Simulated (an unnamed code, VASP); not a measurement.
# Ti3Al10O21 (amorphous 38TiO2-62Al2O3 (mol %)): VASP beside the unnamed code

Wanted: the spread between two codes on one cell, functional and k mesh. Of the first pair: The structure shown is the start of the unnamed-code relaxation below; VASP solves that cell, so the two are compared at the walk's first step.

Main program and level: unnamed code; plane waves, with VASP 6.6.1 beside it; PBE.

## 1. The starting structure

The cell holds 102 atoms: 9 Ti, 30 Al and 63 O. Cell: a = 10.534 Å, b = 10.534 Å, c = 10.534 Å, α = 90.0°, β = 90.0°, γ = 90.0°. As first built, before any earlier steps moved the atoms or strained the cell (in the runner's words): 102 atoms (9 Ti, 30 Al, 63 O) placed at random at 3.19 g/cm^3, melted at 5000 K for 10 ps at fixed volume with the Morse and Coulomb pair potential with partial charges (Pedone, Malavasi, Menziani, Cormack and Segre, J. Phys. Chem. B 110, 11780 (2006)). Quenched from 5000 K to 300 K at 50 K/ps and fixed volume, held 5 ps, then minimised at fixed cell.

## 2. The unnamed code: relaxation, PBE

The unnamed code runs on its default PAW (the set named soft_2) files.

The two programs are compared at the cell with which this relaxation starts, whose forces are those of its first step.

input.yaml reads:

```yaml
crystal:
  lattice:
    - [10.5339, 0.0, 0.0]
    - [0.0, 10.5339, 0.0]
    - [0.0, 0.0, 10.5339]
  atoms:
    - { symbol: Ti, position: [0.53554, 0.25099, 0.3262] }
    - { symbol: Ti, position: [0.62737, 0.55274, 0.80817] }
    - { symbol: Ti, position: [0.62504, 0.08308, 0.84508] }
    - { symbol: Ti, position: [0.51786, 0.33177, 0.6229] }
    - { symbol: Ti, position: [0.18384, 0.68398, 0.67953] }
    - { symbol: Ti, position: [0.86851, 0.94845, 0.57797] }
    - { symbol: Ti, position: [0.83472, 0.55382, 0.53849] }
    - { symbol: Ti, position: [0.4494, 0.83481, 0.82195] }
    - { symbol: Ti, position: [0.09076, 0.14826, 0.09068] }
    - { symbol: Al, position: [0.10954, 0.41492, 0.61071] }
    - { symbol: Al, position: [0.34226, 0.45563, 0.10171] }
    - { symbol: Al, position: [0.59818, 0.95524, 0.20131] }
    - { symbol: Al, position: [0.82283, 0.31052, 0.84757] }
    - { symbol: Al, position: [0.25237, 0.22357, 0.4844] }
    - { symbol: Al, position: [0.82021, 0.38982, 0.27036] }
    - { symbol: Al, position: [0.88533, 0.91091, 0.10502] }
    - { symbol: Al, position: [0.08334, 0.45335, 0.99652] }
    - { symbol: Al, position: [0.8049, 0.80877, 0.83355] }
    - { symbol: Al, position: [0.31713, 0.41668, 0.81548] }
    - { symbol: Al, position: [0.83412, 0.53364, 0.99023] }
    - { symbol: Al, position: [0.05067, 0.75092, 0.96754] }
    - { symbol: Al, position: [0.12007, 0.37137, 0.28459] }
    - { symbol: Al, position: [0.57688, 0.90205, 0.50595] }
    - { symbol: Al, position: [0.71644, 0.74417, 0.29106] }
    - { symbol: Al, position: [0.48924, 0.62198, 0.46957] }
    - { symbol: Al, position: [0.46511, 0.72564, 0.09] }
    - { symbol: Al, position: [0.25689, 0.94197, 0.6012] }
    - { symbol: Al, position: [0.27928, 0.89388, 0.13413] }
    - { symbol: Al, position: [0.95534, 0.63165, 0.23506] }
    - { symbol: Al, position: [0.07213, 0.12869, 0.76399] }
[... 66 atom lines left out ...]
    - { symbol: O, position: [0.62174, 0.38226, 0.26151] }
    - { symbol: O, position: [0.70209, 0.9888, 0.57408] }
    - { symbol: O, position: [0.91553, 0.84916, 0.95391] }
    - { symbol: O, position: [0.61187, 0.13192, 0.23571] }
    - { symbol: O, position: [0.20277, 0.06892, 0.49354] }
    - { symbol: O, position: [0.5839, 0.62558, 0.32448] }
kpoints:
  mp_grid: { grid: [1, 1, 1] }
hamiltonian:
  xc: pbe
scf:
  occupations: { method: fermi_dirac, width: 0.025 }
output:
  forces: true
relax:
  f_tol: 0.04
  max_steps: 250
  cell: {}
```

On the command line:

```console
dft run input.yaml --threads 4 --pin off --max-ram 8192MiB --backend cpu --events-out ev --progress --plain --runs-dir out
```

Numbers of over 12 decimals in the logs are rounded to 6 here.

The program printed:

```text
Engine: dft, aarch64-unknown-linux-gnu
Pseudopotentials: kind: paw
Pseudopotential: Ti, paw, valence charge 12, recommended cutoff 420 eV (normal), Ti.paw
Pseudopotential: Al, paw, valence charge 3, recommended cutoff 420 eV (normal), Al.paw
Pseudopotential: O, paw, valence charge 6, recommended cutoff 420 eV (normal), O.paw
Functional definition: PBE
  parameter kappa = 0.804
  parameter beta = 0.066725
  exchange = pbe_x(kappa = kappa, mu = beta*pi^2/3)
  correlation = pbe_c(beta = beta)
Crystal: 102 atoms, lattice volume = 1168.874 Å³
Basis set: ecut = 420 eV, 22887 PW (Γ), exchange–correlation on 144×144×144 points (8 copies of the dense FFT grid, shifted against one another)
Bands: 390, of which v1, the nominal top of the filled ones, is band 288 counted from 1 (287 counted from 0)
Symmetry: 1 space group operations
Space group: P1 (ITA 1), of the structure as read, at distance tolerance 1.1e-4 Å
k-points: 1
Non-local potential: Ti, projectors of the file, l = 0: 3, l = 1: 2, l = 2: 3, l = 3: 1
Non-local potential: Al, projectors of the file, l = 0: 2, l = 1: 2, l = 2: 1
Non-local potential: O, projectors of the file, l = 0: 2, l = 1: 2, l = 2: 1
PAW form: soft (Blöchl's): semilocal exchange-correlation on the pseudo side does not see the compensation charge
PAW one-centre angular grid: Ti, 590 points (default); XC on 64 Gauss nodes
PAW one-centre angular grid: Al, 110 points (default); XC on 64 Gauss nodes
PAW one-centre angular grid: O, 110 points (default); XC on 64 Gauss nodes
Initial density: superposition of atomic densities (neutral atoms: chi_scale 0, normalization atom), corrected by the library's trained network
Initial wavefunctions: pseudopotential atomic-orbital guess
Functional: x = pbe(κ = 0.804, μ = 0.219515), c = pbe(β = 0.066725)
SCF iter   1: F=—  HF=-74502.525039 eV  |F-HF|=—  |Δ(HF+E_count)|=         —  Δρ=3.76e-3  dr2=2.21e-1  ethr=1.77e-3  ⟨swp⟩=6.0  Hψ=1659  notcnv=0  defer=14
preconditioner: auto → Resta (q_TF=auto, 2.425 Å⁻¹)  ε∞=4.5  [insulator: Δε(μ)=1.926 eV  Ē_g=13.079 eV  σ=0.025 eV  W_gap=1.00  n_scr=256 (ndim 8)  ℏωp=24.4 eV  f_vac=0.039  D(μ)=0.00/eV (n_scr^D=0)  ε∞_Penn≈4.5]
SCF iter   2: F=—  HF=-74502.498323 eV  |F-HF|=—  |Δ(HF+E_count)|=   2.67e-2  Δρ=2.06e-3  dr2=5.47e-2  ethr=3.85e-5  ⟨swp⟩=2.0  Hψ=715  notcnv=0  defer=94
SCF iter   3: F=—  HF=-74502.495740 eV  |F-HF|=—  |Δ(HF+E_count)|=   2.58e-3  Δρ=1.16e-3  dr2=2.33e-2  ethr=9.50e-6  ⟨swp⟩=3.0  Hψ=573  notcnv=0  defer=94
SCF iter   4: F=—  HF=-74502.493674 eV  |F-HF|=—  |Δ(HF+E_count)|=   2.07e-3  Δρ=4.95e-4  dr2=4.19e-3  ethr=4.05e-6  ⟨swp⟩=2.0  Hψ=509  notcnv=0  defer=94
SCF iter   5: F=—  HF=-74502.493101 eV  |F-HF|=—  |Δ(HF+E_count)|=   5.73e-4  Δρ=2.16e-4  dr2=5.49e-4  ethr=7.27e-7  ⟨swp⟩=2.0  Hψ=570  notcnv=0  defer=94
SCF iter   6: F=—  HF=-74502.493155 eV  |F-HF|=—  |Δ(HF+E_count)|=   5.36e-5  Δρ=1.20e-4  dr2=1.79e-4  ethr=9.53e-8  ⟨swp⟩=2.0  Hψ=564  notcnv=0  defer=94
SCF iter   7: F=—  HF=-74502.493159 eV  |F-HF|=—  |Δ(HF+E_count)|=   4.59e-6  Δρ=5.19e-5  dr2=3.50e-5  ethr=3.11e-8  ⟨swp⟩=2.0  Hψ=580  notcnv=0  defer=94
SCF iter   8: F=—  HF=-74502.495077 eV  |F-HF|=—  |Δ(HF+E_count)|=   1.92e-3  Δρ=2.10e-5  dr2=5.11e-6  ethr=6.08e-9  ⟨swp⟩=2.0  Hψ=674  notcnv=0  defer=94
SCF iter   9: F=—  HF=-74502.495080 eV  |F-HF|=—  |Δ(HF+E_count)|=   2.70e-6  Δρ=1.10e-5  dr2=1.45e-6  ethr=8.86e-10  ⟨swp⟩=2.0  Hψ=564  notcnv=0  defer=94
SCF iter  10: F=—  HF=-74502.495081 eV  |F-HF|=—  |Δ(HF+E_count)|=   5.25e-7  Δρ=5.14e-6  dr2=3.49e-7  ethr=2.51e-10  ⟨swp⟩=2.0  Hψ=515  notcnv=0  defer=94
SCF iter  11: F=-74502.495081 eV  HF=-74502.495081 eV  |F-HF|=7.28e-11  |Δ(HF+E_count)|=   9.89e-8  Δρ=2.37e-6  dr2=6.69e-8  ethr=1.74e-11  ⟨swp⟩=4.0  Hψ=1164  notcnv=0
SCF 1 converged in 11 iterations: F = -74502.495081 eV  dr2 = 6.69e-8
  greatest PAW one-centre occupation: 0.999 electrons in one spin orbital (limit 2), on the Ti atom at site 8 (counted from 0), in its partial waves of l = 0
relax step   1: F+E_penalty+E_count = -74502.49508077 eV  Δ(F+E_penalty+E_count) = +0.000e0 eV  max|allowed force component| = 1.885e0 eV/Å  Δτ_max = 0.0000 Å  P = +4.616 GPa  Ω = 1168.874 Å³  (11 SCF iters, dr2 threshold 1.00e-7 eV, accepted)
Crystal: 102 atoms, lattice volume = 1176.303 Å³
Basis set: ecut = 420 eV, 23007 PW (Γ), exchange–correlation on 144×144×144 points (8 copies of the dense FFT grid, shifted against one another)
Initial density: handed on by an earlier stage of this run
Initial wavefunctions: those handed on with the density
iter 1 solved again at ethr=8.81e-5 eV; its pass at ethr=3.10e-3 eV (dr2=5.08e-1 eV) is discarded
SCF iter   1: F=—  HF=-74504.310155 eV  |F-HF|=—  |Δ(HF+E_count)|=         —  Δρ=6.66e-3  dr2=5.09e-1  ethr=8.81e-5  ⟨swp⟩=5.0  Hψ=1845  notcnv=0
[...]
--- Relaxed structure (23 steps of the walk, 18 accepted, 4 SCFs on fresh bases) ---
  F+E_penalty+E_count = -74506.89394526 eV   max|allowed force component| = 3.669e-2 eV/Å   (the final SCF, on the basis selected at the relaxed cell)
  cell:  # Å, volume = 1165.5818 Å³
    - [10.490261, -0.185249, 0.034208]
    - [-0.185249, 10.814617, -0.117443]
    - [0.034208, -0.117443, 10.278619]
  atoms:
    - { symbol: Ti, position: [0.525369, 0.250811, 0.305665] }
    - { symbol: Ti, position: [0.615081, 0.542979, 0.806290] }
    - { symbol: Ti, position: [0.635259, 0.079175, 0.799413] }
    - { symbol: Ti, position: [0.503374, 0.353520, 0.603801] }
    - { symbol: Ti, position: [0.201427, 0.692241, 0.672696] }
    - { symbol: Ti, position: [0.871502, 0.977787, 0.582319] }
    - { symbol: Ti, position: [0.830313, 0.527618, 0.528714] }
    - { symbol: Ti, position: [0.477821, 0.837430, 0.829261] }
    - { symbol: Ti, position: [0.108924, 0.136462, 0.094686] }
    - { symbol: Al, position: [0.108891, 0.422776, 0.619259] }
    - { symbol: Al, position: [0.341592, 0.442413, 0.107000] }
    - { symbol: Al, position: [0.598641, 0.941976, 0.213419] }
    - { symbol: Al, position: [0.814755, 0.313504, 0.840003] }
    - { symbol: Al, position: [0.235950, 0.215667, 0.467062] }
    - { symbol: Al, position: [0.812289, 0.384795, 0.241252] }
    - { symbol: Al, position: [0.880106, 0.907958, 0.107152] }
    - { symbol: Al, position: [0.075106, 0.446688, 1.017225] }
    - { symbol: Al, position: [0.797409, 0.806480, 0.825832] }
    - { symbol: Al, position: [0.290798, 0.397515, 0.808237] }
    - { symbol: Al, position: [0.833307, 0.538275, 0.976313] }
    - { symbol: Al, position: [0.054340, 0.754904, 0.960544] }
    - { symbol: Al, position: [0.112919, 0.366627, 0.286588] }
    - { symbol: Al, position: [0.578525, 0.904900, 0.531050] }
    - { symbol: Al, position: [0.717436, 0.746596, 0.304919] }
    - { symbol: Al, position: [0.484801, 0.637146, 0.484451] }
    - { symbol: Al, position: [0.472970, 0.711037, 0.067209] }
    - { symbol: Al, position: [0.266643, 0.943704, 0.612912] }
    - { symbol: Al, position: [0.289993, 0.886198, 0.132855] }
    - { symbol: Al, position: [0.946086, 0.629631, 0.238934] }
    - { symbol: Al, position: [0.097649, 0.143997, 0.771449] }
    - { symbol: Al, position: [0.607839, 0.532957, 0.207406] }
    - { symbol: Al, position: [0.338468, 0.00992213, 0.366970] }
    - { symbol: Al, position: [0.254442, 0.643295, 0.299177] }
    - { symbol: Al, position: [0.711323, 0.145967, 0.072116] }
    - { symbol: Al, position: [0.098393, 0.838991, 0.397264] }
    - { symbol: Al, position: [0.772477, 0.250872, 0.518682] }
    - { symbol: Al, position: [0.385800, 0.150465, 0.744583] }
    - { symbol: Al, position: [0.402708, 0.179187, 0.025911] }
    - { symbol: Al, position: [0.976620, 0.081427, 0.342656] }
    - { symbol: O, position: [0.553250, 0.753985, 0.592806] }
    - { symbol: O, position: [0.656163, 0.893559, 0.843355] }
    - { symbol: O, position: [0.148186, 0.853836, 0.047354] }
    - { symbol: O, position: [0.324440, 0.667126, 0.451749] }
    - { symbol: O, position: [0.971967, 0.072874, 0.680716] }
    - { symbol: O, position: [0.557294, 0.211467, 0.730425] }
    - { symbol: O, position: [0.556311, 0.125358, 0.988502] }
    - { symbol: O, position: [0.773057, 0.648052, 0.867311] }
    - { symbol: O, position: [0.432159, 0.953722, 0.230251] }
    - { symbol: O, position: [0.836144, 0.639652, 0.395175] }
    - { symbol: O, position: [0.343319, 0.249079, 0.880911] }
    - { symbol: O, position: [0.980045, 0.029007, 0.175784] }
    - { symbol: O, position: [0.330241, 0.718912, 0.167491] }
    - { symbol: O, position: [0.819909, 0.255318, 0.141458] }
    - { symbol: O, position: [0.986812, 0.528438, 0.597893] }
    - { symbol: O, position: [0.735360, 0.985516, 0.110048] }
    - { symbol: O, position: [0.865402, 0.777085, 0.209227] }
    - { symbol: O, position: [0.518142, 0.672322, 0.886192] }
    - { symbol: O, position: [0.120494, 0.315334, 0.109471] }
    - { symbol: O, position: [0.771203, 0.162159, 0.895710] }
    - { symbol: O, position: [0.481744, 0.542992, 0.098696] }
    - { symbol: O, position: [0.273162, 0.079590, 0.082573] }
    - { symbol: O, position: [0.820807, 0.385700, 0.423594] }
    - { symbol: O, position: [0.603884, 0.257870, 0.481900] }
[...]
- { symbol: O, position: [0.465705, 0.470168, 0.498057] }
    - { symbol: O, position: [0.854463, 0.833699, 0.666971] }
    - { symbol: O, position: [0.632736, 0.384732, 0.259481] }
    - { symbol: O, position: [0.688505, 1.015367, 0.618888] }
    - { symbol: O, position: [0.912097, 0.845805, 0.949045] }
    - { symbol: O, position: [0.606895, 0.127502, 0.239747] }
    - { symbol: O, position: [0.207362, 0.056768, 0.494149] }
    - { symbol: O, position: [0.593903, 0.629554, 0.347843] }
```

It took 7.1 min on 4 threads of Arm Neoverse V1, shared host; peak memory 1.6 GiB.

## 3. VASP: single point, PBE, start cell, pair 1

The same cell, functional, mesh and smearing now go to VASP, with its own data sets.

Lines of VASP's logs that name or quote its potential files are left out.

INCAR reads:

```
SYSTEM = Ti3Al10O21
PREC = Accurate
ENCUT = 520
EDIFF = 1E-06
NELM = 120
ISMEAR = -1
SIGMA = 0.025
LREAL = Auto
ALGO = Normal
GGA = PE
NBANDS = 360
LASPH = .TRUE.
LORBIT = 11
LWAVE = .FALSE.
LCHARG = .FALSE.
ISIF = 2
GGA_COMPAT = .FALSE.
EFERMI = MIDGAP
NCORE = 2
```

POSCAR reads:

```
Ti3Al10O21
1.0
   10.5339000000      0.0000000000      0.0000000000
    0.0000000000     10.5339000000      0.0000000000
    0.0000000000      0.0000000000     10.5339000000
Ti Al O
9 30 63
Direct
    0.5355376451      0.2509896619      0.3262039700
    0.6273744767      0.5527392514      0.8081717123
    0.6250391593      0.0830841379      0.8450811191
    0.5178613809      0.3317669619      0.6229031982
    0.1838445400      0.6839821908      0.6795298987
    0.8685102384      0.9484521402      0.5779720711
    0.8347240813      0.5538214716      0.5384900179
    0.4493967097      0.8348095197      0.8219462877
    0.0907641045      0.1482641757      0.0906786660
    0.1095415753      0.4149175519      0.6107139806
    0.3422569039      0.4556337159      0.1017097181
    0.5981830091      0.9552397498      0.2013119547
    0.8228291516      0.3105212694      0.8475683270
    0.2523661702      0.2235734154      0.4843979912
    0.8202090394      0.3898176364      0.2703557087
    0.8853321182      0.9109066917      0.1050228311
    0.0833404532      0.4533458643      0.9965160102
    0.8048965720      0.8087697814      0.8335469294
    0.3171285089      0.4166832797      0.8154814456
    0.8341165190      0.5336390131      0.9902315382
    0.0506744890      0.7509184632      0.9675428854
    0.1200694899      0.3713724262      0.2845859558
    0.5768803577      0.9020495733      0.5059474649
    0.7164393055      0.7441688264      0.2910602911
    0.4892395029      0.6219823617      0.4695696750
    0.4651078898      0.7256381777      0.0900046516
    0.2568944076      0.9419683118      0.6012018341
    0.2792792793      0.8938759624      0.1341288602
    0.9553441745      0.6316463988      0.2350601392
    0.0721290310      0.1286892794      0.7639905448
[... 66 atom lines left out ...]
    0.6217355395      0.3822610809      0.2615080834
    0.7020856473      0.9887980710      0.5740798754
    0.9155298607      0.8491631779      0.9539107073
    0.6118721461      0.1319169538      0.2357056741
    0.2027739014      0.0689203429      0.4935399045
    0.5838958031      0.6255802694      0.3244762149
```

KPOINTS reads:

```
Automatic mesh
0
Gamma
1 1 1
0 0 0
```

The projector-augmented-wave data sets are Ti_sv, Al and O (PBE family, release 64).

On the command line:

```console
mpirun -np 8 vasp_gam
```

The program printed:

```text
[banner, memory and clock lines left out]
running    8 mpi-ranks, on    1 nodes
[...]
LDA part: xc-table for (Slater+PW92), standard interpolation
 POSCAR, INCAR and KPOINTS ok, starting setup
[...]
entering main loop
       N       E                     dE             d eps       ncg     rms          rms(c)
DAV:   1     0.763683646881E+04    0.76368E+04   -0.32543E+05   728   0.172E+03
DAV:   2     0.345992190460E+03   -0.72908E+04   -0.67594E+04   816   0.477E+02
DAV:   3    -0.854030735831E+03   -0.12000E+04   -0.11761E+04   816   0.201E+02
DAV:   4    -0.940279102910E+03   -0.86248E+02   -0.85876E+02  1024   0.554E+01
[...]
DAV:  18    -0.784978876738E+03    0.39505E-05   -0.47661E-05   992   0.197E-02    0.112E-02
DAV:  19    -0.784978877503E+03   -0.76461E-06   -0.18304E-05   944   0.119E-02    0.661E-03
DAV:  20    -0.784978877494E+03    0.87603E-08   -0.42389E-06   752   0.605E-03
   1 F= -.78497888E+03 E0= -.78497888E+03  d E =-.223613E-14
```

OUTCAR, selected parts (step 3):

```text
  Total       32.8857508     48.1535592     23.3559971     -8.8681656      4.8830491      6.5552466
  in kB       45.0765604     66.0041741     32.0141092    -12.1556113      6.6932047      8.9852888
  external PRESSURE =      47.6982812 kB  Pullay stress =       0.0000000 kB

 POSITION                                       TOTAL-FORCE (eV/Angst)
 -----------------------------------------------------------------------------------
      5.64130      2.64390      3.43620         0.047109      0.203488      0.251438
      6.60870      5.82250      8.51320         0.973096     -1.198458     -0.963294
      6.58410      0.87520      8.90200        -0.559742     -0.033391     -0.059835
      5.45510      3.49480      6.56160        -0.764148      1.027632     -0.885719
      1.93660      7.20500      7.15810        -0.348345     -0.099930      0.459655
      9.14880      9.99090      6.08830        -0.678159      0.038133      1.142072
      8.79290      5.83390      5.67240         0.164646     -0.293901     -0.574710
      4.73390      8.79380      8.65830         0.893033      0.286502      0.611981
      0.95610      1.56180      0.95520         0.314356      0.524385     -0.526188
[...]
6.02100      2.22220      7.78880         0.157252     -0.643122      0.418623
      5.57660      1.19140     10.43460         1.159162     -0.721195      0.464140
      8.20030      6.86930      9.36360        -0.378813      0.459961     -0.274603
      4.52500     10.11480      2.37880        -0.654952      0.145566     -0.914713
[...]
-----------------------------------------------------------------------------------
    total drift:                                0.023453     -0.015471     -0.022831

  FREE ENERGIE OF THE ION-ELECTRON SYSTEM (eV)
  ---------------------------------------------------
  free  energy   TOTEN  =      -784.9788774940 eV

  energy  without entropy=     -784.9788774940  energy(sigma->0) =     -784.97887749

[... 3 further parts left out ...]
[key lines of the parts left out:]
E-fermi :   4.9015
```

The run ends at a pressure of 4.77 GPa, with forces up to 2.0 eV/Å.

[end of part 1 of 2]

[Lines on the potential files, build, host, timing and source positions are cut from VASP's logs without a mark.]

[Logs are printed without paths, hosts, clocks, repeated set-up lines and the standing remarks that a program may print on its own settings, such as how far it seeks lower states.]

[Hosts, paths, dates, database ids (printed as entryN), source tags and the programs' standing remarks are cut or masked in the printed files.]

[VASP runs that did not converge can be left out without a line of their own.]
